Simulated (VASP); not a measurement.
# CsAuBr3 (Pm-3m) in VASP: a series of runs

The runs below take CsAuBr3 through single point, with r2SCAN.

Program: VASP 6.6.1. These are calculated values, not measurements. Logs are shortened: lines on timing, memory, paths and dates and some standing lists are left out, and cuts for length are marked.

## (1) The cell of the first run

It takes space group Pm-3m (No. 221, cubic). The conventional cell has a = 5.284 Å, b = 5.284 Å, c = 5.284 Å, α = 90.00°, β = 90.00°, γ = 90.00°. Within 4.9 Å of Cs (site symmetry m-3m) lie 12 Br at 3.74 Å and 8 Au at 4.58 Å. Within 3.5 Å of Au (site symmetry m-3m) lie 6 Br at 2.64 Å. Br (site symmetry 4/mmm) has 2 Au at 2.64 Å within 3.5 Å.

## (2) Single point, r2SCAN

Input file POSCAR:

```
CsAuBr3
1.0
    5.2836792768      0.0000000000      0.0000000000
    0.0000000000      5.2836792768      0.0000000000
    0.0000000000      0.0000000000      5.2836792768
Cs Au Br
1 1 3
Direct
    0.5000000000      0.5000000000      0.5000000000
    0.0000000000      0.0000000000      0.0000000000
    0.0000000000      0.0000000000      0.5000000000
    0.5000000000      0.0000000000      0.0000000000
    0.0000000000      0.5000000000      0.0000000000
```

Input file INCAR.step1:

```
SYSTEM = CsAuBr3
PREC     = Accurate       ! precision mode
ENCUT    = 520            ! plane-wave cutoff, eV
ISMEAR   = 1              ! smearing method
SIGMA    = 0.15           ! smearing width, eV
LREAL    = .False.        ! projectors in reciprocal space
LASPH    = .True.         ! aspherical terms in the spheres
NELM     = 100            ! most SCF steps
NBANDS   = 28             ! bands
GGA      = PE             ! functional
ALGO     = Normal         ! electronic algorithm
EDIFF    = 1E-4           ! SCF threshold, eV
LWAVE    = .True.         ! write WAVECAR
LCHARG   = .False.        ! write CHGCAR
```

Input file INCAR.step2:

```
SYSTEM = CsAuBr3
PREC     = Accurate       ! precision mode
ENCUT    = 520            ! plane-wave cutoff, eV
EDIFF    = 1E-7           ! SCF threshold, eV
ISMEAR   = 1              ! smearing method
SIGMA    = 0.15           ! smearing width, eV
LREAL    = .False.        ! projectors in reciprocal space
LASPH    = .True.         ! aspherical terms in the spheres
NELM     = 100            ! most SCF steps
ALGO     = Normal         ! electronic algorithm
ISIF     = 2              ! what is computed and relaxed
LWAVE    = .False.        ! write WAVECAR
LCHARG   = .False.        ! write CHGCAR
METAGGA  = R2SCAN         ! meta-GGA
LMIXTAU  = .True.       
NBANDS   = 28             ! bands
ISTART   = 1
```

Input file KPOINTS:

```
Automatic mesh
0
Gamma
  4 4 4
  0 0 0
```

Potentials or basis: VASP PAW PBE potentials, release 64 (Cs_sv, Au, Br).

Launch:

```sh
cat potpaw_PBE.64/Cs_sv/POTCAR potpaw_PBE.64/Au/POTCAR potpaw_PBE.64/Br/POTCAR > POTCAR
cp INCAR.step1 INCAR
mpirun -np 1 vasp_std > vasp.out
cp INCAR.step2 INCAR
mpirun -np 1 vasp_std > vasp.out
```

OUTCAR:

```text
SYSTEM = CsAuBr3
   PREC = Accurate
   ENCUT = 520
   EDIFF = 1E-7
   ISMEAR = 1
   LREAL = .False.
   LASPH = .True.
   NELM = 100
   ISIF = 2
   METAGGA = R2SCAN
   ISTART = 1

 ion  position               nearest neighbor table
   1  0.500  0.500  0.500-
   2  0.000  0.000  0.000-   3 2.64   4 2.64   5 2.64   3 2.64   5 2.64   4 2.64
   3  0.000  0.000  0.500-   2 2.64   2 2.64
   4  0.500  0.000  0.000-   2 2.64   2 2.64
   5  0.000  0.500  0.000-   2 2.64   2 2.64

  LATTYP: Found a simple cubic cell.
 ALAT       =     5.2836792768

  Lattice vectors:

 A1 = (   5.2836792768,   0.0000000000,   0.0000000000)
 A2 = (   0.0000000000,   5.2836792768,   0.0000000000)
 A3 = (   0.0000000000,   0.0000000000,   5.2836792768)

Analysis of symmetry for initial positions (statically):
=====================================================================
 Subroutine PRICEL returns:
 Original cell was already a primitive cell.

 Routine SETGRP: Setting up the symmetry group for a
 simple cubic supercell.

 Subroutine GETGRP returns: Found 48 space group operations
 (whereof 48 operations were pure point group operations)
 out of a pool of 48 trial point group operations.

The static configuration has the point symmetry O_h .

Analysis of symmetry for dynamics (positions and initial velocities):
=====================================================================
 Subroutine PRICEL returns:
 Original cell was already a primitive cell.

 Routine SETGRP: Setting up the symmetry group for a
 simple cubic supercell.

 Subroutine GETGRP returns: Found 48 space group operations
 (whereof 48 operations were pure point group operations)
 out of a pool of 48 trial point group operations.

The dynamic configuration has the point symmetry O_h .

 Subroutine INISYM returns: Found 48 space group operations
 (whereof 48 operations are pure point group operations),
 and found     1 'primitive' translations

----------------------------------------------------------------------------------------

                                     Primitive cell

  volume of cell :     147.5059

  direct lattice vectors                    reciprocal lattice vectors
     5.283679277  0.000000000  0.000000000     0.189262055  0.000000000  0.000000000
     0.000000000  5.283679277  0.000000000     0.000000000  0.189262055  0.000000000
     0.000000000  0.000000000  5.283679277     0.000000000  0.000000000  0.189262055
[... 75 lines left out ...]
   EDIFF  = 0.1E-06   stopping-criterion for ELM
   LREAL  =      F    real-space projection
   EDIFFG = 0.1E-05   stopping-criterion for IOM
   NSW    =      0    number of steps for IOM
   IBRION =     -1    ionic relax: 0-MD 1-quasi-New 2-CG
   NFREE  =      0    steps in history (QN), initial steepest desc. (CG)
   ISIF   =      2    stress and relaxation
   ISYM   =      2    0-nonsym 1-usesym 2-fastsym
   POTIM  = 0.5000    time-step for ionic-motion
   TEBEG  =    0.0;   TEEND  =   0.0 temperature during run
   PSTRESS=    0.0 pullay stress
   NELECT =      41.0000    total number of electrons
   NUPDOWN=      -1.0000    fix difference up-down
   EMIN   =  10.00;   EMAX   =-10.00  energy-range for DOS
   EFERMI =   0.00;   METHOD = LEGACY
   ISMEAR =     1;   SIGMA  =   0.15  broadening in eV -4-tet -1-fermi 0-gaus
   EFERMI_NEDOS =   21; number of points for ismear=-14 and -15
   IALGO  =     38    algorithm
   IMIX   =      4    mixing-type and parameters
     AMIX     =   0.40;   BMIX     =  1.00
     AMIX_MAG =   1.60;   BMIX_MAG =  1.00
  volume/ion in A,a.u.               =      29.50       199.08
  Fermi-wavevector in a.u.,A,eV,Ry     =   1.068398  2.018979 15.530696  1.141474
  Thomas-Fermi vector in A             =   2.204045
   LORBIT       =      0    0 simple, 1 ext, 2 COOP (PROOUT), +10 PAW based schemes
   METAGGA = R2SCAN    functional components
   LHFCALC =     F    Hartree Fock is set to
   AEXX    =    0.0000 exact exchange contribution
   IVDW    =     0    specifies the selected vdW correction
   LEPSILON=     F    determine dielectric tensor
   LRPA    =     F    only Hartree local field effects (RPA)
 non-spin polarized calculation
 Methfessel and Paxton  Order N= 1 SIGMA  =   0.15
  energy-cutoff  :      520.00
  volume of cell :      147.51
 maximum number of plane-waves:      4012
 NGX is ok and might be reduce to    40
   NGX = 19   NGY = 19   NGZ = 19

 number of electron      40.9999997 magnetization

 Free energy of the ion-electron system (eV)
  ---------------------------------------------------
  ext. energy  EPLUGINS =         0.00000000
  ---------------------------------------------------
  free energy    TOTEN  =      -120.12004251 eV

  energy without entropy =     -120.11618558  energy(sigma->0) =     -120.11875686

 E-fermi :   2.0545     XC(G=0):  -9.4770

 val. band max:        1.6853270848   @ k =   0.5000   0.5000   0.2500
 cond. band min:       2.0977630182   @ k =   0.5000   0.2500   0.0000
 fundamental gap:      0.4124359333
 Fermi energy:         2.0545339957

 k-point     1 :       0.0000    0.0000    0.0000
  band No.  band energies     occupation
      1     -19.0231      2.00000
      2     -13.6562      2.00000
      3     -12.9426      2.00000
      4     -12.9426      2.00000
      5      -5.5931      2.00000
      6      -5.5931      2.00000
[... 299 lines left out ...]
     27       9.8237      0.00000
     28       9.8238      0.00000

------------------------ aborting loop because EDIFF is reached ----------------------------------------

  FORCE on cell =-STRESS in cart. coord.  units (eV):
  Direction    XX          YY          ZZ          XY          YZ          ZX
  --------------------------------------------------------------------------------------
  -------------------------------------------------------------------------------------
  Total        3.0110370      3.0110370      3.0110370     -0.0000000      0.0000000      0.0000000
  in kB       32.7052389     32.7052389     32.7052389     -0.0000000      0.0000000      0.0000000
  external PRESSURE =      32.7052389 kB  Pullay stress =       0.0000000 kB

 VOLUME and BASIS-vectors are now :
 -----------------------------------------------------------------------------
  energy-cutoff  :      520.00
  volume of cell :      147.51
      direct lattice vectors                 reciprocal lattice vectors
     5.283679277  0.000000000  0.000000000     0.189262055  0.000000000  0.000000000
     0.000000000  5.283679277  0.000000000     0.000000000  0.189262055  0.000000000
     0.000000000  0.000000000  5.283679277     0.000000000  0.000000000  0.189262055

 POSITION                                       TOTAL-FORCE (eV/Angst)
 -----------------------------------------------------------------------------------
      2.64184      2.64184      2.64184         0.000000      0.000000      0.000000
      0.00000      0.00000      0.00000         0.000000      0.000000      0.000000
      0.00000      0.00000      2.64184         0.000000      0.000000      0.000000
      2.64184      0.00000      0.00000         0.000000      0.000000      0.000000
      0.00000      2.64184      0.00000         0.000000      0.000000      0.000000
 -----------------------------------------------------------------------------------
    total drift:                               -0.000000      0.000000     -0.000000

  FREE ENERGIE OF THE ION-ELECTRON SYSTEM (eV)
  ---------------------------------------------------
  free  energy   TOTEN  =      -120.1200425061 eV

  energy  without entropy=     -120.1161855786  energy(sigma->0) =     -120.11875686
```

Wall time 77 s (1 thread of AMD EPYC 9R45 (Zen 5), shared host); peak memory 0.25 GiB.

Results:

```yaml
Free_energy: -120.1200 eV
Pressure: 3.3 GPa
Band_gap_on_the_k_mesh: zero (an odd number of electrons rules out a gap without spin polarisation)
```

Levels at points of the mesh, in eV from the Fermi level:
```csv
k point,band 16,band 17,band 18,band 19,band 20,band 21,band 22,band 23,band 24,band 25
"(0.00, 0.00, 0.00)",-2.14,-2.14,-2.14,-1.66,-1.66,-1.66,0.20,4.82,4.82,4.84
"(0.50, 0.00, 0.00)",-2.42,-1.99,-1.99,-1.97,-1.58,-1.58,4.25,6.25,6.48,6.63
"(0.50, 0.50, 0.00)",-2.35,-2.09,-1.74,-1.74,-1.32,1.38,5.91,6.81,6.81,7.02
"(0.50, 0.50, 0.50)",-1.78,-1.29,-1.29,-1.29,1.39,1.39,5.17,5.17,5.17,6.19
```

Caveat: the cell stands under pressure; the PAW data sets were made with another functional, which shifts forces and pressure a little; spin-orbit coupling is left out, which moves the levels of the heavy elements; an odd number of electrons without spin polarisation forces a metal; a magnetic or distorted state may lie lower.

[end of part 1 of 3]

The gap in the log of VASP goes by the Fermi energy; the results here count the filled bands.